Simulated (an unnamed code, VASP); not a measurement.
# Si54N72O (start site: O_i (void)) in two plane-wave programs

Wanted: the spread between two codes on one cell, functional and k mesh. The cell is taken from a series of runs on this material, whose earlier steps may have relaxed, scaled, displaced or heated it; both programs get it as it stands.

Method: plane waves, with VASP 6.6.1 beside it; PBEsol, in the unnamed code.

## 1. Starting point

The cell holds 127 atoms: 54 Si, 72 N and 1 O. Cell: a = 13.206 Å, b = 13.206 Å, c = 8.731 Å, α = 90.0°, β = 90.0°, γ = 120.0°. It derives from Si3N4 (Si3N4 (P6_3/m)). Nearest the centre at fractional (0.000, 1.000, 0.667): O127 at 0.72 Å, N121 at 2.55 Å, N117 at 2.55 Å, N112 at 2.55 Å, N102 at 2.56 Å, N94 at 2.56 Å, N87 at 2.56 Å, Si54 at 2.79 Å.

## 2. The unnamed code: single point, PBEsol

The unnamed code runs on its PAW soft_1 files.

A single point takes one fixed geometry, so differences don't come from the geometry; what else differs is listed under the comparison.

The input, input.yaml:

```yaml
crystal:
  checkpoint: "../q0_M2.relax.run"
  host: checkpoint
basis:
  ecutwfc: 420
  xc_grid: 2
hamiltonian:
  xc: pbesol
  pseudopotentials: { kind: paw, paw: { folder: soft_1 }, xc_functional: pbe }
kpoints:
  mp_grid: { grid: [2, 2, 2], shift: [0.5, 0.5, 0.5] }
magnetization:
  spin_polarized: true
  initial_magnetization: 2
  spin_locking: { lock_magnetization: hard }
scf:
  occupations: { method: fermi_dirac, width: 0.01 }
  max_iter: 100
output:
  forces: true
  eigenvalues: true
  charged_corrections:
    epsilon: [4.29, 4.29, 4.37]
    static_epsilon: [8.29, 8.29, 8.25]
    defect_position: [0.0, 1.0, 0.666667]
  eigenstates: { localisation: true }
  populations: true
  efg: {}
  band_densities: [{ bands: [v1, v1] }, { bands: [c1, c1] }]
  write_density: true
  write_potential: true
  volumetric_format: npy
checkpoint:
  read: "../q0_M2.relax.run"
  write: "../q0_M2.point.run"
  compress: false
  write_wavefunctions: false
  write_every: 100000
```

The run is started by

```
$ dft run input.yaml --threads 4 --pin off --max-ram 15073MiB --backend cpu --events-out ev --progress --plain --runs-dir out
```

Numbers of over 12 decimals in the logs are rounded to 6 here.

Log:

```text
crystal.checkpoint: the structure is that of <dir>, a `relax` run, at its step 12: its result, under pbesol at a charge of 0 e; 127 atoms read, 0 with a starting moment; crystal.structure_sha256 for this input is
Engine: dft, aarch64-unknown-linux-gnu
Pseudopotentials: kind: paw
Pseudopotential: Si, paw, valence charge 4, recommended cutoff 420 eV (normal), soft_1/Si.paw
Pseudopotential: N, paw, valence charge 5, recommended cutoff 420 eV (normal), soft_1/N.paw
Pseudopotential: O, paw, valence charge 6, recommended cutoff 420 eV (normal), soft_1/O.paw
Functional definition: PBEsol
  exchange = pbesol_x
  correlation = pbesol_c
Crystal: 127 atoms, lattice volume = 1318.628 Å³
Basis set: ecut = 420 eV, 25805 PW (Γ), exchange–correlation on 180×180×120 points (8 copies of the dense FFT grid, shifted against one another)
Bands: 419, of which v1, the nominal top of the filled ones, is band 291 counted from 1 (290 counted from 0)
Symmetry: 1 space group operations
Space group: P1 (ITA 1), of the structure as read, at distance tolerance 1.1e-4 Å
Magnetic group: BNS 1.1 (UNI 1), of the structure as read, at distance tolerance 1.1e-4 Å
k-points: 4 of 8 (time reversal used)
Non-local potential: Si, projectors of the file, l = 0: 2, l = 1: 2, l = 2: 1
Non-local potential: N, projectors of the file, l = 0: 2, l = 1: 2, l = 2: 1
Non-local potential: O, projectors of the file, l = 0: 2, l = 1: 2, l = 2: 1
PAW form: soft (Blöchl's): semilocal exchange-correlation on the pseudo side does not see the compensation charge
PAW frozen core: Si, regenerated for the run's functional, and the local potential with it (the file was generated under x = pbe(κ = 0.804, μ = 0.219515), c = pbe(β = 0.066725))
PAW frozen core: N, regenerated for the run's functional, and the local potential with it (the file was generated under x = pbe(κ = 0.804, μ = 0.219515), c = pbe(β = 0.066725))
PAW frozen core: O, regenerated for the run's functional, and the local potential with it (the file was generated under x = pbe(κ = 0.804, μ = 0.219515), c = pbe(β = 0.066725))
PAW one-centre angular grid: Si, 110 points (default); XC on 64 Gauss nodes
PAW one-centre angular grid: N, 110 points (default); XC on 64 Gauss nodes
PAW one-centre angular grid: O, 110 points (default); XC on 64 Gauss nodes
Initial density: read from a saved state, or passed on in memory by an earlier SCF of this step, an earlier step, the calling program or the single point that the run made first
Stability of the state it starts from, as read at its close in the collinear treatment: not read negative (Ritz values of 1 − χ₀K, real part plus size of imaginary part, from 0.89 to 0.92, by its mixing steps under no symmetry); read among states of the locked total moment alone; its run was given moments
Starting moments: Σ|m| = 2 μB on 127 of 127 sites; this step starts from the density that it was given
Initial wavefunctions: pseudopotential atomic-orbital guess — the wavefunctions supplied were not used: k-point sampling differs
Functional: x = pbesol(κ = 0.804, μ = 0.123457), c = pbesol(β = 0.046)
iter 1 solved again at ethr=4.08e-8 eV; its pass at ethr=3.10e-3 eV (dr2=2.38e-4 eV) is discarded
SCF iter   1: F=—  HF=-61519.798013 eV  |F-HF|=—  |Δ(HF+E_count)|=         —  Δρ=3.91e-5 (↑1.41e-5 ↓3.91e-5)  dr2=3.05e-5  dr2_m=4.52e-6  M=2.000 μB ∫|m|=2.110 μB  β_m=0.30  ethr=4.08e-8  ⟨swp⟩=7.6  Hψ=31414  notcnv=0  defer=1
preconditioner: auto → Resta (q_TF=auto, 2.381 Å⁻¹)  ε∞=4.0  [insulator: Δε(μ)=0.841 eV  Ē_g=14.133 eV  σ=0.010 eV  W_gap=1.00  n_scr=282 (ndim 8)  ℏωp=24.7 eV  f_vac=0.031  D(μ)=0.00/eV (n_scr^D=0)  ε∞_Penn≈4.0]
spin=Collinear: Resta preconditioning applied to the charge; magnetization (m = ρ↑ − ρ↓) channel mixes plain (no charge-response kernel on spin).
SCF iter   2: F=—  HF=-61519.797522 eV  |F-HF|=—  |Δ(HF+E_count)|=   4.91e-4  Δρ=2.28e-5 (↑1.20e-5 ↓2.28e-5)  dr2=7.89e-6  dr2_m=2.06e-6  M=2.000 μB ∫|m|=2.110 μB  β_m=0.45  ethr=5.24e-9  ⟨swp⟩=2.0  Hψ=4960  notcnv=0
SCF iter   3: F=—  HF=-61519.797522 eV  |F-HF|=—  |Δ(HF+E_count)|=   5.55e-8  Δρ=9.42e-6 (↑6.24e-6 ↓9.42e-6)  dr2=1.38e-6  dr2_m=4.39e-7  M=2.000 μB ∫|m|=2.110 μB  β_m=0.54  ethr=1.36e-9  ⟨swp⟩=2.5  Hψ=5148  notcnv=0
SCF iter   4: F=—  HF=-61519.797522 eV  |F-HF|=—  |Δ(HF+E_count)|=   1.44e-7  Δρ=3.04e-6 (↑1.72e-6 ↓3.04e-6)  dr2=1.90e-7  dr2_m=3.24e-8  M=2.000 μB ∫|m|=2.110 μB  β_m=0.54  ethr=2.37e-10  ⟨swp⟩=2.0  Hψ=5498  notcnv=0
SCF iter   5: F=-61519.797522 eV  HF=-61519.797522 eV  |F-HF|=7.79e-9  |Δ(HF+E_count)|=   2.10e-9  Δρ=1.14e-6 (↑8.86e-7 ↓1.14e-6)  dr2=2.43e-8  dr2_m=5.18e-9  M=2.000 μB ∫|m|=2.110 μB  ethr=1.72e-11  ⟨swp⟩=14.2  Hψ=21068  notcnv=0
SCF 1 converged in 5 iterations: F = -61519.797522 eV  dr2 = 2.43e-8
[...]
k-point 3 ↓: bands = [... 287 lower, 7.9878, 8.0520, 8.2139, 9.0605, 9.0621, 12.7131, 12.8238, 12.8414, ... 124 higher]
--- Löwdin populations: 127 sites ---
  site symbol       q [e]    m [muB]
     0     Si      2.6446    -0.0001
     1     Si      2.6447     0.0000
     2     Si      2.6449    -0.0000
     3     Si      2.6424    -0.0000
     4     Si      2.6444    -0.0000
     5     Si      2.6441    -0.0000
     6     Si      2.6444    -0.0000
     7     Si      2.6441    -0.0000
     8     Si      2.6424    -0.0000
     9     Si      2.6446    -0.0001
    10     Si      2.6448     0.0000
    11     Si      2.6449    -0.0000
    12     Si      2.6448     0.0000
    13     Si      2.6449    -0.0000
    14     Si      2.6446    -0.0001
    15     Si      2.6444    -0.0000
    16     Si      2.6441    -0.0000
    17     Si      2.6424    -0.0000
    18      N      5.9096     0.0002
    19      N      5.9096     0.0002
    20      N      5.9096     0.0002
    21      N      5.9102     0.0007
    22      N      5.9102     0.0007
    23      N      5.9102     0.0007
[...]
119      N      5.9013     0.0005
   120      N      5.8366     0.1420
   121      N      5.9015     0.0003
   122      N      5.9007     0.0012
   123      N      5.9009     0.0041
   124      N      5.9014     0.0005
   125      N      5.8894     0.0147
   126      O      6.3403     1.4632
  spilling = 0.013974 (of n_electrons = 582.000000)
--- Band densities, each state counted as filled ---
  window                                       electrons  max residual (eV)  cut levels
  bands: [v1, v1]                    1.000000 + 1.000000             3.4e-4           0
  bands: [c1, c1]                    1.000000 + 1.000000             3.3e-4           0
```

Run time: 8.2 min. Hardware: 4 threads of Arm Neoverse V1, shared host; peak memory 9.9 GiB.

The column dr2 measures how far the density is from self-consistency, as an energy; F and HF (Harris–Foulkes) agree once it is small.

## 3. VASP: single point, PBEsol

The same cell, functional, mesh and smearing now go to VASP, with its own data sets.

Lines of VASP's logs that name or quote its potential files are left out.

The input, INCAR:

```
SYSTEM = Si54N72O
PREC = Accurate
ENCUT = 520
EDIFF = 1E-06
NELM = 200
ISMEAR = -1
SIGMA = 0.01
LREAL = Auto
ALGO = Normal
GGA = PS
NBANDS = 384
ISPIN = 2
MAGMOM = -0 0 0 0 0 0 0 0 0 -0 0 0 0 0 -0 0 0 0 0 -0 0 0 0 0 0 0 0 0 -0 0 -0 0 0 0 0 0 0 -0 0 -0 -0 0 -0 0 -0 0 -0 0 -0 0 0 -0 0 -0 0 0 0 0 0 0 0 0 0 0 0 0 0 0 0 0 0 0 0 0 0 0 0 0 0 0 0 0 0 0 0 0 0.01 0 0 0 0 0 0 0.01 0 0 0 0 0 0 0 0.01 0 0 0 0 0 0 0 0 0.01 0.1 0 0 0 0 0.1 0.01 0 0 0.1 0 0 0 0 0.01 1.37
LORBIT = 11
LWAVE = .FALSE.
LCHARG = .FALSE.
ISIF = 2
ISYM = 0
NUPDOWN = 2
LASPH = .TRUE.
GGA_COMPAT = .FALSE.
KPAR = 4
```

The input, POSCAR:

```
Si54N72O
1.0
   11.4366858822      6.6029736727      0.0000000000
  -11.4366858822      6.6029736727      0.0000000000
    0.0000000000      0.0000000000      8.7307673276
Si N O
54 72 1
Direct
    0.0195311902      0.8068188361      0.2493771420
    0.3527581044      0.4730176965      0.2493736809
[... 1 atom line left out ...]
    0.2135620429      0.0197328219      0.0827278807
[... 4 atom lines left out ...]
    0.8062647598      0.7863730382      0.0827352320
    0.1931337448      0.2125627265      0.2493791606
[... 4 atom lines left out ...]
    0.7873813751      0.9804006063      0.2493808671
[... 2 atom lines left out ...]
    0.9802173239      0.1936595184      0.0827393446
    0.0189941151      0.8063078988      0.5818474883
[... 2 atom lines left out ...]
    0.2135642978      0.0197329831      0.4159939964
[... 4 atom lines left out ...]
    0.8062614838      0.7863717490      0.4159976198
    0.1936499434      0.2125540416      0.5818721865
[... 4 atom lines left out ...]
    0.7873931986      0.9809237679      0.5818752826
[... 2 atom lines left out ...]
    0.9802188783      0.1936558783      0.4160018275
    0.0190008611      0.8063057488      0.9169006814
[... 2 atom lines left out ...]
    0.2133031422      0.0203289455      0.7493612098
[... 4 atom lines left out ...]
    0.8071222466      0.7866509145      0.7493660857
    0.1936512229      0.2125619897      0.9168848180
[... 4 atom lines left out ...]
    0.7873899557      0.9809205610      0.9168863758
[... 2 atom lines left out ...]
    0.9796464720      0.1928049441      0.7493728129
[... 8 atom lines left out ...]
    0.8799091771      0.7893869113      0.2493695569
    0.0901894951      0.8806324546      0.0826292208
[... 4 atom lines left out ...]
    0.7905378965      0.9097435882      0.0826257394
    0.2105499868      0.0903611128      0.2493648760
[... 2 atom lines left out ...]
    0.1193168767      0.2094004458      0.0826257078
[... 4 atom lines left out ...]
    0.9095852264      0.1200201932      0.2493710047
    0.0001058376      0.6666494310      0.5825234057
    0.3333059384      0.3333070735      0.5825263475
    0.6666441827      0.9998473123      0.5825302997
[... 5 atom lines left out ...]
    0.8784249030      0.7862020606      0.5823163771
    0.0901768095      0.8806431317      0.4161283864
[... 4 atom lines left out ...]
    0.7905586265      0.9097543156      0.4161346035
    0.2137398625      0.0920613021      0.5823182484
[... 2 atom lines left out ...]
    0.1193101374      0.2093800749      0.4161355493
[... 4 atom lines left out ...]
    0.9079067898      0.1214860073      0.5823314717
[... 1 atom line left out ...]
    0.3333091707      0.3333057954      0.9162590243
    0.6666475787      0.9998501407      0.9162568730
    0.0000872837      0.3332355288      0.7493524371
    0.3332652300      0.9998451883      0.7493511524
    0.6666946993      0.6666684111      0.7493520971
[... 2 atom lines left out ...]
    0.8784643692      0.7862824841      0.9164192921
    0.0915457671      0.8787502024      0.7493669473
[... 4 atom lines left out ...]
    0.7872257227      0.9083491380      0.7493694024
    0.2136483406      0.0920176761      0.9164113573
[... 2 atom lines left out ...]
    0.1212411020      0.2127299868      0.7493707797
[... 4 atom lines left out ...]
    0.9079414427      0.1214548363      0.9164137259
    0.0000285606      0.9999521031      0.7485782588
```

The input, KPOINTS:

```
Points of the shifted mesh
8
Reciprocal
 0.2500000000  0.2500000000  0.2500000000 1
 0.2500000000  0.2500000000  0.7500000000 1
 0.2500000000  0.7500000000  0.2500000000 1
 0.2500000000  0.7500000000  0.7500000000 1
 0.7500000000  0.2500000000  0.2500000000 1
 0.7500000000  0.2500000000  0.7500000000 1
 0.7500000000  0.7500000000  0.2500000000 1
 0.7500000000  0.7500000000  0.7500000000 1
```

PAW data sets: Si, N and O (PBE family, release 64).

The run is started by

```
$ mpirun -np 16 vasp_std
```

Log:

```text
[banner, memory and clock lines left out]
running   16 mpi-ranks, on    1 nodes
[...]
|                                                                             |
|           W    W    AA    RRRRR   N    N  II  N    N   GGGG   !!!           |
|           W    W   A  A   R    R  NN   N  II  NN   N  G    G  !!!           |
|           W    W  A    A  R    R  N N  N  II  N N  N  G       !!!           |
|           W WW W  AAAAAA  RRRRR   N  N N  II  N  N N  G  GGG   !            |
|           WW  WW  A    A  R   R   N   NN  II  N   NN  G    G                |
|           W    W  A    A  R    R  N    N  II  N    N   GGGG   !!!           |
|                                                                             |
|     For optimal performance we recommend to set                             |
|       NCORE = 2 up to number-of-cores-per-socket                            |
|     NCORE specifies how many cores store one orbital (NPAR=cpu/NCORE).      |
|     This setting can greatly improve the performance of VASP for DFT.       |
[...]
|                                                                             |
|     You enforced a specific xc type in the INCAR file but a different       |
|     [... a line on the potential file left out ...]
|     I HOPE YOU KNOW WHAT YOU ARE DOING!                                     |
|                                                                             |

 LDA part: xc-table for (Slater+PW92), standard interpolation
 POSCAR, INCAR and KPOINTS ok, starting setup
[...]
entering main loop
       N       E                     dE             d eps       ncg     rms          rms(c)
DAV:   1     0.274119545251E+04    0.27412E+04   -0.28848E+05 12360   0.141E+03
DAV:   2    -0.954829084014E+03   -0.36960E+04   -0.35508E+04 14976   0.302E+02
DAV:   3    -0.122090803335E+04   -0.26608E+03   -0.26381E+03 14856   0.830E+01
DAV:   4    -0.122696132550E+04   -0.60533E+01   -0.60281E+01 15504   0.127E+01
[...]
DAV:  17    -0.108589414962E+04   -0.39266E-04   -0.32658E-05 13712   0.846E-03    0.701E-03
DAV:  18    -0.108589415771E+04   -0.80845E-05   -0.80545E-06 13936   0.447E-03    0.581E-03
DAV:  19    -0.108589415845E+04   -0.73972E-06   -0.17557E-06 10032   0.246E-03
   1 F= -.10858942E+04 E0= -.10858942E+04  d E =-.865224E-11  mag=     2.0000
```

Parts of OUTCAR (step 3):

```text
 magnetization (x)
# of ion       s       p       d       tot
------------------------------------------
    1       -0.000  -0.000   0.000  -0.000
    2        0.000   0.000   0.000   0.000
    3       -0.000  -0.000   0.000  -0.000
    4       -0.000  -0.000   0.000  -0.000
    5        0.000  -0.000   0.000  -0.000
    6        0.000   0.000   0.000   0.000
[...]
125        0.000   0.000   0.000   0.000
  126        0.000   0.011   0.000   0.011
  127        0.013   1.170   0.000   1.183
--------------------------------------------------
tot          0.026   1.578   0.000   1.604
```

The run ends at a pressure of 0.34 GPa, with forces up to 0.013 eV/Å.

## 4. Side by side

Known differences besides the potentials themselves: VASP starts from the moments at which the unnamed code ended; the cutoff is 420 eV in the unnamed code and 520 eV in VASP (PREC = Accurate, projectors in real space); the unnamed code makes its cores anew for this functional, VASP keeps those of its PBE data sets; site moments are counted in spheres of each program's own size. Total energies have different zeros and are not compared.

Both answers:

| quantity | unnamed code | VASP | difference |
| --- | --- | --- | --- |
| total moment, fixed by the input (μB) | 2.00 | 2.00 | 0.00 |
| moment on O127 (μB) | 1.37 | 1.18 | +0.19 |
| moment on N117 (μB) | 0.10 | 0.10 | 0.00 |
| moment on N121 (μB) | 0.10 | 0.10 | 0.00 |
| moment on N112 (μB) | 0.10 | 0.10 | 0.00 |

The largest component of a force difference here is 7 meV/Å.

## 5. Results

| Item | Value |
| --- | --- |
| difference in moment on O127 (single point, PBEsol) | 0.19 μB |

The difference in moment on O127 is 0.19 μB (single point, PBEsol). Such differences can come from data sets, numerical settings and the points named under the comparisons, not from the functional's error against experiment.

[Lines on the potential files, build, host, timing and source positions are cut from VASP's logs without a mark.]

[Logs are printed without paths, hosts, clocks, repeated set-up lines and the standing remarks that a program may print on its own settings, such as how far it seeks lower states.]

[Hosts, paths, dates, database ids (printed as entryN), source tags and the programs' standing remarks are cut or masked in the printed files.]

[VASP runs that did not converge can be left out without a line of their own.]
